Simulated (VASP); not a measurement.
A run of VASP 6.6.1 is set up as follows.

POSCAR

```
SnSeS
1.0
    3.7602027100      0.0000000000      0.0000000000
   -1.8801013550      3.2564310702      0.0000000000
    0.0000000000      0.0000000000      6.3640250100
Sn Se S
1 1 1
Direct
    0.3333333333      0.6666666667      0.0076460600
    0.0000000000      0.0000000000      0.7577104000
    0.6666666667      0.3333333333      0.2346445400
```

INCAR.step1

```
ALGO = Normal ; EDIFF = 1E-8
ENCUT = 500 ; GGA = PS
ISMEAR = 0 ; KPAR = 4
LASPH = True ; LCHARG = False
LREAL = False ; LWAVE = True
NELM = 60 ; PREC = Accurate
SIGMA = 0.01
```

Contents of INCAR.step2:

```
ALGO = Exact ; EDIFF = 1E-8
ENCUT = 500 ; GGA = PS
ISMEAR = 0 ; ISTART = 1
KPAR = 4 ; LASPH = True
LCHARG = False ; LOPTICS = True
LREAL = False ; LWAVE = True
NBANDS = 338 ; NELM = 1
PREC = Accurate ; SIGMA = 0.01
```

The input INCAR.step3:

```
ALGO = EVGW0 ; EDIFF = 1E-8
ENCUT = 500 ; ENCUTGW = 150
GGA = PS ; ISMEAR = 0
ISTART = 1 ; KPAR = 4
LASPH = True ; LCHARG = False
LREAL = False ; LWAVE = False
NBANDS = 338 ; NBANDSGW = 21
NELMGW = 4 ; NOMEGA = 50
PREC = Accurate ; PRECFOCK = Fast
SIGMA = 0.01
```

The input KPOINTS:

```
k-points
0
Gamma
  4 4 2
```

Potentials or basis: VASP PAW PBE potentials, release 64 (Sn_d_GW, Se_GW, S_GW).

Command:

```bash
$ cat potpaw_PBE.64/Sn_d_GW/POTCAR potpaw_PBE.64/Se_GW/POTCAR potpaw_PBE.64/S_GW/POTCAR > POTCAR
$ cp INCAR.step1 INCAR
$ mpirun -np 4 vasp_std > vasp.out
$ cp INCAR.step2 INCAR
$ mpirun -np 4 vasp_std > vasp.out
$ cp INCAR.step3 INCAR
$ mpirun -np 4 vasp_std > vasp.out
```

(1) Predict the quasiparticle gap.

(2) Estimate the least direct quasiparticle gap.

(3) What does it give for the band gap on the k mesh, mean-field level?

## Answers

(1) 1.77 eV.

(2) 2.20 eV.

(3) 0.91 eV, indirect (least direct gap 1.30 eV).

Caveat: the k mesh is coarse (spacing up to 0.49 Å⁻¹), so the values aren't converged; bands, screening cutoff and mesh are small and nothing is extrapolated, so the quasiparticle values aren't converged; spin-orbit coupling is left out, which moves the levels of the heavy elements.

Time and hardware: the VASP run behind this (3 atoms in its input) needed 17 min of wall time on 4 MPI ranks of Intel Xeon 6975P-C (Granite Rapids). The host was shared with other jobs.
